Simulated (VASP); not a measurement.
# CaS (Oldhamite): thermal expansion

Wanted: volume, bulk modulus and heat capacity of CaS (Oldhamite) against temperature. The start is a cell from a database of measured crystal structures.

Program: VASP 6.6.1. Level of theory: PBEsol; plane waves and PAW (Ca_sv, S). Results are calculated unless marked as measured.

The database entry behind the starting cell differs from later determinations by our own check (0.1 to 0.3 % short, probably kX units), so it need not match the best structure at ambient conditions.

### 1. The structure

It takes space group Fm-3m (No. 225, cubic). The conventional cell has a = 5.686 Å, b = 5.686 Å, c = 5.686 Å, α = 90.00°, β = 90.00°, γ = 90.00°. Nearest to Ca lie 6 S at 2.84 Å. Nearest to S lie 6 Ca at 2.84 Å. Farther neighbours and most contacts between anions are not listed.

As a file:

```xyz
2
Lattice="0.0000 2.8430 2.8430 2.8430 0.0000 2.8430 2.8430 2.8430 0.0000" Properties=species:S:1:pos:R:3 pbc="T T T"
Ca    0.0000    0.0000    0.0000
S     2.8430    2.8430    2.8430
```

### 2. Relaxation

The series of volumes is laid round the static minimum, so the cell is relaxed first.

INCAR reads:

```
SYSTEM = CaS
PREC = Accurate
ENCUT = 400
EDIFF = 1E-07
NELM = 100
ISMEAR = 0
SIGMA = 0.05
LREAL = .FALSE.
ALGO = Normal
GGA = PS
NBANDS = 14
LORBIT = 11
LWAVE = .FALSE.
LCHARG = .FALSE.
KPAR = 12
IBRION = 2
NSW = 50
ISIF = 3
EDIFFG = -0.003
```

POSCAR reads:

```
CaS
1.0
    0.0000000000      2.8430000000      2.8430000000
    2.8430000000      0.0000000000      2.8430000000
    2.8430000000      2.8430000000      0.0000000000
Ca S
1 1
Direct
    0.0000000000      0.0000000000      0.0000000000
    0.5000000000      0.5000000000      0.5000000000
```

KPOINTS reads:

```
Automatic mesh
0
Gamma
10 10 10
0 0 0
```

PAW data sets: Ca_sv and S (PBE family, release 64).

Launch:

```bash
mpirun -np 12 vasp_std
```

Output:

```text
[banner, memory and clock lines left out]
running   12 mpi-ranks, on    1 nodes
 distrk:  each k-point on    1 cores,   12 groups
 distr:  one band on    1 cores,    1 groups

 POSCAR found type information on POSCAR CaS
 POSCAR found :  2 types and       2 ions
|                                                                             |
|           W    W    AA    RRRRR   N    N  II  N    N   GGGG   !!!           |
|           W    W   A  A   R    R  NN   N  II  NN   N  G    G  !!!           |
|           W    W  A    A  R    R  N N  N  II  N N  N  G       !!!           |
|           W WW W  AAAAAA  RRRRR   N  N N  II  N  N N  G  GGG   !            |
|           WW  WW  A    A  R   R   N   NN  II  N   NN  G    G                |
|           W    W  A    A  R    R  N    N  II  N    N   GGGG   !!!           |
|                                                                             |
|     For optimal performance we recommend to set                             |
|       NCORE = 2 up to number-of-cores-per-socket                            |
|     NCORE specifies how many cores store one orbital (NPAR=cpu/NCORE).      |
|     This setting can greatly improve the performance of VASP for DFT.       |
|     The default, NCORE=1 might be grossly inefficient on modern             |
|     multi-core architectures or massively parallel machines. Do your        |
|     Unfortunately you need to use the default for GW and RPA                |
|     calculations (for HF NCORE is supported but not extensively tested      |
|     yet).                                                                   |
|                                                                             |

|                                                                             |
|               ----> ADVICE to this user running VASP <----                  |
|                                                                             |
|     You enforced a specific xc type in the INCAR file but a different       |
|     [... a line on the potential file left out ...]
|     I HOPE YOU KNOW WHAT YOU ARE DOING!                                     |
|                                                                             |

 LDA part: xc-table for (Slater+PW92), standard interpolation
 POSCAR, INCAR and KPOINTS ok, starting setup
 FFT: planning ... GRIDC
 FFT: planning ... GRID_SOFT
 FFT: planning ... GRID
 WAVECAR not read
 entering main loop
       N       E                     dE             d eps       ncg     rms          rms(c)
DAV:   1     0.932600404937E+02    0.93260E+02   -0.66762E+03  1316   0.881E+02
DAV:   2    -0.691684694178E+01   -0.10018E+03   -0.96081E+02  1592   0.239E+02
DAV:   3    -0.109653416305E+02   -0.40485E+01   -0.40167E+01  1780   0.466E+01
DAV:   4    -0.111398103858E+02   -0.17447E+00   -0.17437E+00  1944   0.859E+00
DAV:   5    -0.111414129703E+02   -0.16026E-02   -0.16025E-02  1756   0.856E-01    0.486E+00
DAV:   6    -0.109228310233E+02    0.21858E+00   -0.39309E-01  1562   0.330E+00    0.313E+00
DAV:   7    -0.109090285608E+02    0.13802E-01   -0.93843E-02  1844   0.197E+00    0.145E+00
DAV:   8    -0.109104871366E+02   -0.14586E-02   -0.13009E-02  1550   0.994E-01    0.160E-01
DAV:   9    -0.109103479812E+02    0.13916E-03   -0.89060E-04  1712   0.260E-01    0.747E-02
DAV:  10    -0.109104746998E+02   -0.12672E-03   -0.17735E-04  1844   0.977E-02    0.168E-02
DAV:  11    -0.109104843063E+02   -0.96065E-05   -0.28358E-05  1540   0.543E-02    0.119E-02
DAV:  12    -0.109104842584E+02    0.47831E-07   -0.15931E-06  1874   0.857E-03    0.371E-03
DAV:  13    -0.109104841311E+02    0.12736E-06   -0.24350E-07  1556   0.399E-03    0.978E-04
DAV:  14    -0.109104841070E+02    0.24078E-07   -0.39620E-09   742   0.561E-04
   1 F= -.10910484E+02 E0= -.10910484E+02  d E =-.109105E+02
 curvature:   0.00 expect dE= 0.000E+00 dE for cont linesearch  0.000E+00
 trial: gam= 0.00000 g(F)=  0.150E-59 g(S)=  0.123E-01 ort = 0.000E+00 (trialstep = 0.100E+01)
 search vector abs. value=  0.123E-01
 bond charge predicted
       N       E                     dE             d eps       ncg     rms          rms(c)
DAV:   1    -0.109949363722E+02   -0.84452E-01   -0.21216E+00  1634   0.138E+01    0.192E+00
DAV:   2    -0.109319727706E+02    0.62964E-01   -0.15544E-01  1534   0.357E+00    0.842E-01
DAV:   3    -0.109139203840E+02    0.18052E-01   -0.77704E-02  2292   0.224E+00    0.406E-01
DAV:   4    -0.109146543588E+02   -0.73397E-03   -0.17141E-03  1568   0.421E-01    0.218E-01
DAV:   5    -0.109153877350E+02   -0.73338E-03   -0.19774E-03  2102   0.135E-01    0.392E-02
DAV:   6    -0.109153821353E+02    0.55997E-05   -0.30749E-05  1466   0.384E-02    0.305E-02
DAV:   7    -0.109153721356E+02    0.99997E-05   -0.14764E-05  2080   0.223E-02    0.639E-03
DAV:   8    -0.109153734720E+02   -0.13364E-05   -0.87627E-07  1982   0.783E-03    0.586E-03
DAV:   9    -0.109153730791E+02    0.39294E-06   -0.76222E-08  1014   0.332E-03    0.338E-03
DAV:  10    -0.109153726504E+02    0.42866E-06   -0.99617E-08   922   0.381E-03    0.329E-04
DAV:  11    -0.109153726066E+02    0.43753E-07   -0.19989E-08   700   0.148E-03
   2 F= -.10915373E+02 E0= -.10915373E+02  d E =-.488850E-02
 trial-energy change:   -0.004888  1 .order   -0.004781   -0.012320    0.002757
 step:   0.8233(harm=  0.8171)  dis= 0.00000  next Energy=   -10.915616 (dE=-0.513E-02)
 bond charge predicted
       N       E                     dE             d eps       ncg     rms          rms(c)
DAV:   1    -0.109180761355E+02   -0.27035E-02   -0.66547E-02  1658   0.249E+00    0.328E-01
DAV:   2    -0.109161705684E+02    0.19056E-02   -0.49154E-03  1610   0.622E-01    0.151E-01
DAV:   3    -0.109155896533E+02    0.58092E-03   -0.25830E-03  2294   0.409E-01    0.693E-02
DAV:   4    -0.109156060961E+02   -0.16443E-04   -0.65276E-05  1550   0.815E-02    0.374E-02
DAV:   5    -0.109156201684E+02   -0.14072E-04   -0.53099E-05  2124   0.235E-02    0.660E-03
DAV:   6    -0.109156200813E+02    0.87104E-07   -0.10403E-06  1418   0.659E-03    0.487E-03
DAV:   7    -0.109156195657E+02    0.51559E-06   -0.53835E-07  2094   0.341E-03    0.206E-03
DAV:   8    -0.109156191887E+02    0.37704E-06   -0.31048E-08   856   0.156E-03    0.113E-03
DAV:   9    -0.109156192571E+02   -0.68418E-07   -0.14289E-08   706   0.876E-04
   3 F= -.10915619E+02 E0= -.10915619E+02  d E =-.513515E-02
 curvature:  -0.41 expect dE=-0.176E-07 dE for cont linesearch -0.176E-07
 trial: gam= 0.00000 g(F)=  0.116E-61 g(S)=  0.432E-07 ort =-0.231E-04 (trialstep = 0.965E+00)
 search vector abs. value=  0.433E-07
 reached required accuracy - stopping structural energy minimisation
```

Run time: 7.6 s. Hardware: 12 MPI ranks of Intel Xeon 6975P-C (Granite Rapids), shared host; peak memory 2.2 GiB.

Lines that name or quote the potential files are left out of all logs, and their timing lines are given in words.

Parts of OUTCAR (step 2):

```text
ion  position               nearest neighbor table
   1  0.000  0.000  0.000-   2 2.84   2 2.84   2 2.84   2 2.84   2 2.84   2 2.84
   2  0.500  0.500  0.500-   1 2.84   1 2.84   1 2.84   1 2.84   1 2.84   1 2.84

  LATTYP: Found a face centered cubic cell.
 ALAT       =     5.6860000000

 Subroutine GETGRP returns: Found 48 space group operations
 (whereof 48 operations were pure point group operations)

The static configuration has the point symmetry O_h .

 Found     47 irreducible k-points:

   k-points           NKPTS =     47   k-points in BZ     NKDIM =     47   number of bands    NBANDS=     14

   dimension x,y,z NGX =    28 NGY =   28 NGZ =   28
   dimension x,y,z NGXF=    56 NGYF=   56 NGZF=   56

   ENCUT  =  400.0 eV  29.40 Ry    5.42 a.u.   6.56  6.56  6.56*2*pi/ulx,y,z

   NELECT =      16.0000    total number of electrons

 k-points in reciprocal lattice and weights: Automatic mesh
   0.00000000  0.00000000  0.00000000       0.001
   0.10000000  0.00000000  0.00000000       0.008
   0.20000000  0.00000000  0.00000000       0.008
   0.30000000  0.00000000  0.00000000       0.008
   0.40000000  0.00000000  0.00000000       0.008
   0.50000000  0.00000000  0.00000000       0.004
   0.10000000  0.10000000  0.00000000       0.006
   0.20000000  0.10000000  0.00000000       0.024
   0.30000000  0.10000000  0.00000000       0.024
[...]
-0.30000000  0.40000000  0.20000000       0.024
  -0.30000000  0.50000000  0.20000000       0.012

 average (electrostatic) potential at core
       1 -44.8089       2 -86.7165

 E-fermi :   3.1465

 k-point     1 :       0.0000    0.0000    0.0000
  band No.  band energies     occupation
    ...
      4     -17.0996      2.00000
      5      -8.5682      2.00000
      6       2.8621      2.00000
      7       2.8621      2.00000
      8       2.8621      2.00000
      9       6.9386      0.00000
     10       6.9386      0.00000
     11       6.9386      0.00000
     12       7.0143      0.00000
     13       7.5944      0.00000
    ...

 k-point     2 :       0.1000    0.0000    0.0000
  band No.  band energies     occupation
    ...
      4     -17.1010      2.00000
      5      -8.4911      2.00000
      6       2.3824      2.00000
      7       2.6978      2.00000
      8       2.6978      2.00000
      9       6.9380      0.00000
     10       7.0979      0.00000
     11       7.0979      0.00000
     12       7.5513      0.00000
     13       7.8774      0.00000
    ...

 k-point     3 :       0.2000    0.0000    0.0000
  band No.  band energies     occupation
    ...
      4     -17.1049      2.00000
      5      -8.2823      2.00000
      6       1.4221      2.00000
      7       2.3331      2.00000
      8       2.3331      2.00000
      9       6.9782      0.00000
     10       7.5123      0.00000
     11       7.5123      0.00000
     12       8.6293      0.00000
     13       8.6293      0.00000
    ...

  Total        0.0007728      0.0007728      0.0007728      0.0000000      0.0000000     -0.0000000
  in kB        0.0276134      0.0276134      0.0276134      0.0000000      0.0000000     -0.0000000
  external PRESSURE =       0.0276134 kB  Pullay stress =       0.0000000 kB

  energy-cutoff  :      400.00
  volume of cell :       44.84
      direct lattice vectors                 reciprocal lattice vectors
    -0.000000000  2.819703311  2.819703311    -0.177323621  0.177323621  0.177323621
     2.819703311  0.000000000  2.819703311     0.177323621 -0.177323621  0.177323621
     2.819703311  2.819703311  0.000000000     0.177323621  0.177323621 -0.177323621

 POSITION                                       TOTAL-FORCE (eV/Angst)
 -----------------------------------------------------------------------------------
      0.00000      0.00000      0.00000        -0.000000     -0.000000     -0.000000
      2.81970      2.81970      2.81970         0.000000      0.000000      0.000000
 -----------------------------------------------------------------------------------
    total drift:                                0.000000      0.000000      0.000000

  FREE ENERGIE OF THE ION-ELECTRON SYSTEM (eV)
  ---------------------------------------------------
  free  energy   TOTEN  =       -10.9156192571 eV

  energy  without entropy=      -10.9156192571  energy(sigma->0) =      -10.91561926

 reached required accuracy - stopping structural energy minimisation

 total charge
# of ion       s       p       d       tot
------------------------------------------
    1        2.034   5.857   0.257   8.149
    2        1.309   2.458   0.000   3.767
--------------------------------------------------
tot          3.344   8.315   0.257  11.916

[... 3 further parts left out ...]
```

CONTCAR:

```
CaS
   1.00000000000000
    -0.0000000000000000    2.8197033113074528    2.8197033113074528
     2.8197033113074528    0.0000000000000000    2.8197033113074528
     2.8197033113074528    2.8197033113074528    0.0000000000000000
  Ca              S
     1     1
Direct
     0.0000000000000000    0.0000000000000000    0.0000000000000000
     0.5000000000000000    0.5000000000000000    0.5000000000000000
```

The gap is read on the k-mesh alone, so it is an upper bound where the band edges lie off the mesh. The PAW data sets were made with PBE, which is usual practice but a small mismatch for other functionals. The run keeps the 48 symmetry operations of its start, so it cannot find a distortion of lower symmetry.

The steps of the relaxation:

```csv
step,energy less that of the first step (eV),largest force (eV/Å),pressure (GPa),volume (Å³)
1,0.0000,0.0000,-1.44,45.96
2,-0.0049,0.0000,0.33,44.60
3,-0.0051,0.0000,0.00,44.84
```

```csv
"conventional cell, symmetrised",before,after,change
a (Å),5.686,5.639,-0.8 %
b (Å),5.686,5.639,-0.8 %
c (Å),5.686,5.639,-0.8 %
volume (Å³/atom),22.98,22.42,-2.4 %
```

The relaxed structure:

```xyz
2
Lattice="0.0000 2.8197 2.8197 2.8197 0.0000 2.8197 2.8197 2.8197 0.0000" Properties=species:S:1:pos:R:3 pbc="T T T"
Ca    0.0000    0.0000    0.0000
S     2.8197    2.8197    2.8197
```

Numbers from this step:

```yaml
electronic_steps: 34
electrons: 16
bands: 14
irreducible_k_points: 47
symmetry_operations: 48
free_energy_toten: -10.92 eV
fermi_energy: 3.147 eV
pressure: 0.002761 GPa
metallic: no
valence_top_at_k: 0, 0, 0
conduction_bottom_at_k: 0.5, 0.5, 0
least_direct_gap_at_k: 0.5, 0.5, 0
gap_on_the_k_mesh: 2.161 eV
least_direct_gap_on_the_k_mesh: 3.003 eV
```

### 3. Second relaxation

A second run rebuilds the plane-wave basis for the relaxed cell; where the first run showed a metal, it also takes Methfessel-Paxton smearing.

INCAR is that of step 2.

POSCAR reads:

```
CaS
1.0
    0.0000000000      2.8197033113      2.8197033113
    2.8197033113      0.0000000000      2.8197033113
    2.8197033113      2.8197033113      0.0000000000
Ca S
1 1
Direct
    0.0000000000      0.0000000000      0.0000000000
    0.5000000000      0.5000000000      0.5000000000
```

KPOINTS is that of step 2.

Launch:

```bash
mpirun -np 12 vasp_std
```

Output:

```text
[banner, memory and clock lines left out]
running   12 mpi-ranks, on    1 nodes
 distrk:  each k-point on    1 cores,   12 groups
 distr:  one band on    1 cores,    1 groups

 POSCAR found type information on POSCAR CaS
 POSCAR found :  2 types and       2 ions
 [... a notice as in an earlier step ...]

 [... a notice as in an earlier step ...]

 LDA part: xc-table for (Slater+PW92), standard interpolation
 POSCAR, INCAR and KPOINTS ok, starting setup
 FFT: planning ... GRIDC
 FFT: planning ... GRID_SOFT
 FFT: planning ... GRID
 WAVECAR not read
 entering main loop
       N       E                     dE             d eps       ncg     rms          rms(c)
DAV:   1     0.932749953488E+02    0.93275E+02   -0.66614E+03  1324   0.881E+02
DAV:   2    -0.701858367266E+01   -0.10029E+03   -0.95451E+02  1574   0.238E+02
DAV:   3    -0.109549278937E+02   -0.39363E+01   -0.39018E+01  1750   0.458E+01
DAV:   4    -0.111412324519E+02   -0.18630E+00   -0.18619E+00  1924   0.872E+00
DAV:   5    -0.111429358675E+02   -0.17034E-02   -0.17033E-02  1746   0.896E-01    0.489E+00
DAV:   6    -0.109292301706E+02    0.21371E+00   -0.37443E-01  1562   0.325E+00    0.316E+00
DAV:   7    -0.109140542030E+02    0.15176E-01   -0.93237E-02  1832   0.197E+00    0.146E+00
DAV:   8    -0.109152617991E+02   -0.12076E-02   -0.12566E-02  1574   0.992E-01    0.156E-01
DAV:   9    -0.109151296517E+02    0.13215E-03   -0.85187E-04  1706   0.264E-01    0.715E-02
DAV:  10    -0.109152430923E+02   -0.11344E-03   -0.16741E-04  1886   0.959E-02    0.166E-02
DAV:  11    -0.109152532082E+02   -0.10116E-04   -0.27451E-05  1520   0.540E-02    0.116E-02
DAV:  12    -0.109152531486E+02    0.59579E-07   -0.14589E-06  1886   0.825E-03    0.412E-03
DAV:  13    -0.109152530245E+02    0.12412E-06   -0.25811E-07  1514   0.404E-03    0.117E-03
DAV:  14    -0.109152529978E+02    0.26662E-07   -0.42188E-09   766   0.578E-04
   1 F= -.10915253E+02 E0= -.10915253E+02  d E =-.109153E+02
 curvature:   0.00 expect dE= 0.000E+00 dE for cont linesearch  0.000E+00
 trial: gam= 0.00000 g(F)=  0.801E-60 g(S)=  0.153E-06 ort = 0.000E+00 (trialstep = 0.100E+01)
 search vector abs. value=  0.153E-06
 reached required accuracy - stopping structural energy minimisation
```

It took 3.8 s on 12 MPI ranks; peak memory 2 GiB.

From OUTCAR (step 3):

```text
  LATTYP: Found a face centered cubic cell.
 ALAT       =     5.6394066226

The static configuration has the point symmetry O_h .

 Found     47 irreducible k-points:

   ENCUT  =  400.0 eV  29.40 Ry    5.42 a.u.   6.50  6.50  6.50*2*pi/ulx,y,z

   NELECT =      16.0000    total number of electrons

 E-fermi :   3.1469

 k-point     2 :       0.1000    0.0000    0.0000
  band No.  band energies     occupation
    ...
      4     -17.1010      2.00000
      5      -8.4910      2.00000
      6       2.3825      2.00000
      7       2.6979      2.00000
      8       2.6979      2.00000
      9       6.9382      0.00000
     10       7.0980      0.00000
     11       7.0980      0.00000
     12       7.5513      0.00000
     13       7.8777      0.00000
    ...

 k-point     3 :       0.2000    0.0000    0.0000
  band No.  band energies     occupation
    ...
      4     -17.1049      2.00000
      5      -8.2822      2.00000
      6       1.4222      2.00000
      7       2.3332      2.00000
      8       2.3332      2.00000
      9       6.9783      0.00000
     10       7.5124      0.00000
     11       7.5124      0.00000
     12       8.6295      0.00000
     13       8.6295      0.00000
    ...

  Total        0.0014517      0.0014517      0.0014517      0.0000000      0.0000000     -0.0000000
  in kB        0.0518748      0.0518748      0.0518748      0.0000000      0.0000000     -0.0000000
  external PRESSURE =       0.0518748 kB  Pullay stress =       0.0000000 kB

  energy-cutoff  :      400.00
  volume of cell :       44.84
      direct lattice vectors                 reciprocal lattice vectors
     0.000000000  2.819703311  2.819703311    -0.177323621  0.177323621  0.177323621
     2.819703311  0.000000000  2.819703311     0.177323621 -0.177323621  0.177323621
     2.819703311  2.819703311  0.000000000     0.177323621  0.177323621 -0.177323621

 POSITION                                       TOTAL-FORCE (eV/Angst)
 -----------------------------------------------------------------------------------
      0.00000      0.00000      0.00000         0.000000     -0.000000      0.000000
      2.81970      2.81970      2.81970        -0.000000      0.000000     -0.000000
 -----------------------------------------------------------------------------------
    total drift:                                0.000000      0.000000      0.000000

  FREE ENERGIE OF THE ION-ELECTRON SYSTEM (eV)
  ---------------------------------------------------
  free  energy   TOTEN  =       -10.9152529978 eV

  energy  without entropy=      -10.9152529978  energy(sigma->0) =      -10.91525300

 total charge
# of ion       s       p       d       tot
------------------------------------------
    1        2.034   5.857   0.257   8.149
    2        1.309   2.457   0.000   3.767
--------------------------------------------------
tot          3.344   8.315   0.257  11.916

[... 6 parts as in an earlier step ...]

[... 5 further parts left out ...]
```

CONTCAR:

```
CaS
   1.00000000000000
     0.0000000000000000    2.8197033113000001    2.8197033113000001
     2.8197033113000001    0.0000000000000000    2.8197033113000001
     2.8197033113000001    2.8197033113000001    0.0000000000000000
  Ca              S
     1     1
Direct
     0.0000000000000000    0.0000000000000000    0.0000000000000000
     0.5000000000000000    0.5000000000000000    0.5000000000000000
```

Little changed from the start: no atom moved by 0.005 Å and no cell edge by 0.1 %.

This step gave:

```yaml
electronic_steps: 14
pressure: 0.005187 GPa
```

(Continued in part 2 of 5.)

[Lines on the potential files, build, host, timing and source positions are cut from VASP's logs without a mark.]

[Logs are printed without paths, hosts, clocks, repeated set-up lines and the standing remarks that a program may print on its own settings, such as how far it seeks lower states.]

[Hosts, paths, dates, database ids (printed as entryN), source tags and the programs' standing remarks are cut or masked in the printed files.]

[In band tables of VASP the shares of atoms and orbitals are scaled to a sum of 1 inside the atoms' spheres.]
